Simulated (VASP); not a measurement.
# HfMo2 (Fd-3m) in VASP: further runs, part 2 of 2

VASP 6.6.1. Earlier steps stand in the parts before.

## 3. Single point, PBEsol

This run uses another cell than the first one, of 18.69 Å³/atom, 1.020 times its volume.

The input, INCAR:

```
PREC = Accurate ; ENCUT = 520
EDIFF = 1E-6 ; ISMEAR = 1
SIGMA = 0.1 ; LREAL = False
LASPH = True ; NELM = 60
ALGO = Normal ; ISIF = 2
LWAVE = False ; LCHARG = False
GGA = PS ; NBANDS = 47
```

The input, KPOINTS:

```
Automatic mesh
0
Gamma
  5 5 5
```

The input, POSCAR:

```
HfMo2
1.0
    0.0000000000      3.8272096479      3.8272096479
    3.8272096479      0.0000000000      3.8272096479
    3.8272096479      3.8272096479      0.0000000000
Hf Mo
2 4
Direct
    0.0000000000      0.0000000000      0.0000000000
    0.2500000000      0.2500000000      0.2500000000
    0.6250000000      0.6250000000      0.6250000000
    0.1250000000      0.6250000000      0.6250000000
    0.6250000000      0.6250000000      0.1250000000
    0.6250000000      0.1250000000      0.6250000000
```

Potentials or basis: VASP PAW PBE potentials, release 64 (Hf_pv, Mo_sv).

The run is started by

```bash
> cat potpaw_PBE.64/Hf_pv/POTCAR potpaw_PBE.64/Mo_sv/POTCAR > POTCAR
> mpirun -np 1 vasp_std > vasp.out
```

OUTCAR:

```text
PREC = Accurate
   ENCUT = 520
   EDIFF = 1E-6
   ISMEAR = 1
   LREAL = False
   LASPH = True
   NELM = 60
   ISIF = 2
   GGA = PS

 ion  position               nearest neighbor table
   1  0.000  0.000  0.000-   5 3.17   6 3.17   4 3.17   5 3.17   4 3.17   6 3.17   3 3.17   3 3.17
                             3 3.17   4 3.17   5 3.17   6 3.17   2 3.31   2 3.31   2 3.31   2 3.31
   2  0.250  0.250  0.250-   4 3.17   6 3.17   4 3.17   5 3.17   5 3.17   6 3.17   3 3.17   3 3.17
                             4 3.17   5 3.17   6 3.17   3 3.17   1 3.31   1 3.31   1 3.31   1 3.31
   3  0.625  0.625  0.625-   4 2.71   5 2.71   6 2.71   5 2.71   6 2.71   4 2.71   1 3.17   2 3.17
                             1 3.17   2 3.17   1 3.17   2 3.17
   4  0.125  0.625  0.625-   3 2.71   5 2.71   6 2.71   3 2.71   5 2.71   6 2.71   2 3.17   1 3.17
                             2 3.17   1 3.17   1 3.17   2 3.17
   5  0.625  0.625  0.125-   3 2.71   3 2.71   4 2.71   6 2.71   6 2.71   4 2.71   1 3.17   2 3.17
                             1 3.17   2 3.17   1 3.17   2 3.17
   6  0.625  0.125  0.625-   3 2.71   5 2.71   3 2.71   4 2.71   5 2.71   4 2.71   1 3.17   2 3.17
                             1 3.17   2 3.17   1 3.17   2 3.17

  LATTYP: Found a face centered cubic cell.
 ALAT       =     7.6544192958

  Lattice vectors:
[... 181 lines left out ...]

 k-point     1 :       0.0000    0.0000    0.0000
  band No.  band energies     occupation
      1     -52.3669      2.00000
      2     -52.1166      2.00000
      3     -52.1166      2.00000
      4     -52.1166      2.00000
      5     -27.4527      2.00000
      6     -26.7260      2.00000
[... 489 lines left out ...]
     46      10.9335      0.00000
     47      10.9428      0.00000

------------------------ aborting loop because EDIFF is reached ----------------------------------------

  FORCE on cell =-STRESS in cart. coord.  units (eV):
  Direction    XX          YY          ZZ          XY          YZ          ZX
  --------------------------------------------------------------------------------------
  -------------------------------------------------------------------------------------
  Total       -8.3538130     -8.3538130     -8.3538130      0.0000000     -0.0000000      0.0000000
  in kB     -119.3764279   -119.3764279   -119.3764279      0.0000000     -0.0000000      0.0000000
  external PRESSURE =    -119.3764279 kB  Pullay stress =       0.0000000 kB

 VOLUME and BASIS-vectors are now :
 -----------------------------------------------------------------------------
  energy-cutoff  :      520.00
  volume of cell :      112.12
      direct lattice vectors                 reciprocal lattice vectors
     0.000000000  3.827209648  3.827209648    -0.130643483  0.130643483  0.130643483
     3.827209648  0.000000000  3.827209648     0.130643483 -0.130643483  0.130643483
     3.827209648  3.827209648  0.000000000     0.130643483  0.130643483 -0.130643483

 POSITION                                       TOTAL-FORCE (eV/Angst)
 -----------------------------------------------------------------------------------
      0.00000      0.00000      0.00000        -0.000000     -0.000000     -0.000000
      1.91360      1.91360      1.91360         0.000000      0.000000      0.000000
      4.78401      4.78401      4.78401         0.000000      0.000000     -0.000000
      4.78401      2.87041      2.87041         0.000000      0.000000     -0.000000
      2.87041      2.87041      4.78401         0.000000      0.000000      0.000000
      2.87041      4.78401      2.87041         0.000000      0.000000      0.000000
 -----------------------------------------------------------------------------------
    total drift:                                0.000000      0.000000      0.000000

  FREE ENERGIE OF THE ION-ELECTRON SYSTEM (eV)
  ---------------------------------------------------
  free  energy   TOTEN  =       -68.7885365107 eV

  energy  without entropy=      -68.7805627800  energy(sigma->0) =      -68.78587860
```

stdout:

```text
POSCAR found type information on POSCAR HfMo
 POSCAR found :  2 types and       6 ions
 scaLAPACK will be used
 -----------------------------------------------------------------------------
|                                                                             |
|                                                                             |
|     You enforced a specific xc type in the INCAR file but a different       |
|     I HOPE YOU KNOW WHAT YOU ARE DOING!                                     |
|                                                                             |
 -----------------------------------------------------------------------------

 LDA part: xc-table for (Slater+PW92), standard interpolation
 POSCAR, INCAR and KPOINTS ok, starting setup
 FFT: planning ... GRIDC
 FFT: planning ... GRID_SOFT
 FFT: planning ... GRID
 WAVECAR not read
 entering main loop
```

It took 40 s on 1 thread of Intel Xeon Platinum 8488C (Sapphire Rapids), shared host; peak memory 0.25 GiB.

What came out:

```
Free energy            : -68.7885 eV
Pressure               : -11.9 GPa
Band gap on the k mesh : none (metal or under the smearing width)
```

Caveat: the PAW data sets were made with another functional, which shifts forces and pressure a little. Spin-orbit coupling is left out, which matters for the levels of Hf.

## 4. Single point, PBEsol

This run uses another cell than the first one, of 19.05 Å³/atom, 1.039 times its volume.

The input, INCAR:

```
SYSTEM = HfMo2
PREC = Accurate
ENCUT = 520
EDIFF = 1E-6
ISMEAR = 1
SIGMA = 0.1
LREAL = .FALSE.
LASPH = .TRUE.
NELM = 80
ALGO = Normal
ISIF = 2
LWAVE = .FALSE.
LCHARG = .FALSE.
GGA = PS
NBANDS = 47
```

The input, KPOINTS:

```
Automatic mesh
0
G
  5 5 5
  0 0 0
```

Edit POSCAR of step 3 so:

```diff
@@ -2,5 +2,5 @@
 1.0
-    0.0000000000      3.8272096479      3.8272096479
-    3.8272096479      0.0000000000      3.8272096479
-    3.8272096479      3.8272096479      0.0000000000
+    0.0000000000      3.8515874367      3.8515874367
+    3.8515874367      0.0000000000      3.8515874367
+    3.8515874367      3.8515874367      0.0000000000
 Hf Mo
```

The run is started by

```bash
> cat potpaw_PBE.64/Hf_pv/POTCAR potpaw_PBE.64/Mo_sv/POTCAR > POTCAR
> mpirun -np 1 vasp_std > vasp.out
```

Run time: 54 s. Hardware: 1 thread of Intel Xeon Platinum 8488C (Sapphire Rapids), shared host; peak memory 0.26 GiB.

It converged, with:

```yaml
Free_energy: -68.6081 eV
Pressure: -14.9 GPa
Band_gap_on_the_k_mesh: none (metal or under the smearing width)
```

Levels at points of the mesh, in eV from the Fermi level:
| k point | band 35 | band 36 | band 37 | band 38 | band 39 | band 40 | band 41 | band 42 |
| --- | --- | --- | --- | --- | --- | --- | --- | --- |
| (0.00, 0.00, 0.00) | 0.43 | 0.43 | 0.43 | 0.98 | 0.98 | 0.98 | 1.45 | 1.45 |

Caveat: the PAW data sets were made with another functional, which shifts forces and pressure a little. The run has no spin-orbit coupling, so splittings on Hf are missing.

## 5. The runs side by side

```csv
cell,gap on the mesh (eV),pressure (GPa)
"Fd-3m, 18.33 Å³/atom",none,-8.7
"Fd-3m, 18.69 Å³/atom",none,-11.9
"Fd-3m, 19.05 Å³/atom",none,-14.9
```

Alike in all rows: task single point; level PBEsol; potentials or basis VASP PAW PBE potentials, release 64 (Hf_pv, Mo_sv); no spin polarisation; k mesh 5 × 5 × 5; cutoff (eV) 520; smearing methfessel-paxton 0.1 eV.

Every run on the cell as given and a fine mesh finds a metal.

Caveats: the PAW data sets were made with another functional, which shifts forces and pressure a little.

Absolute energies hang on the potentials; compare differences alone.
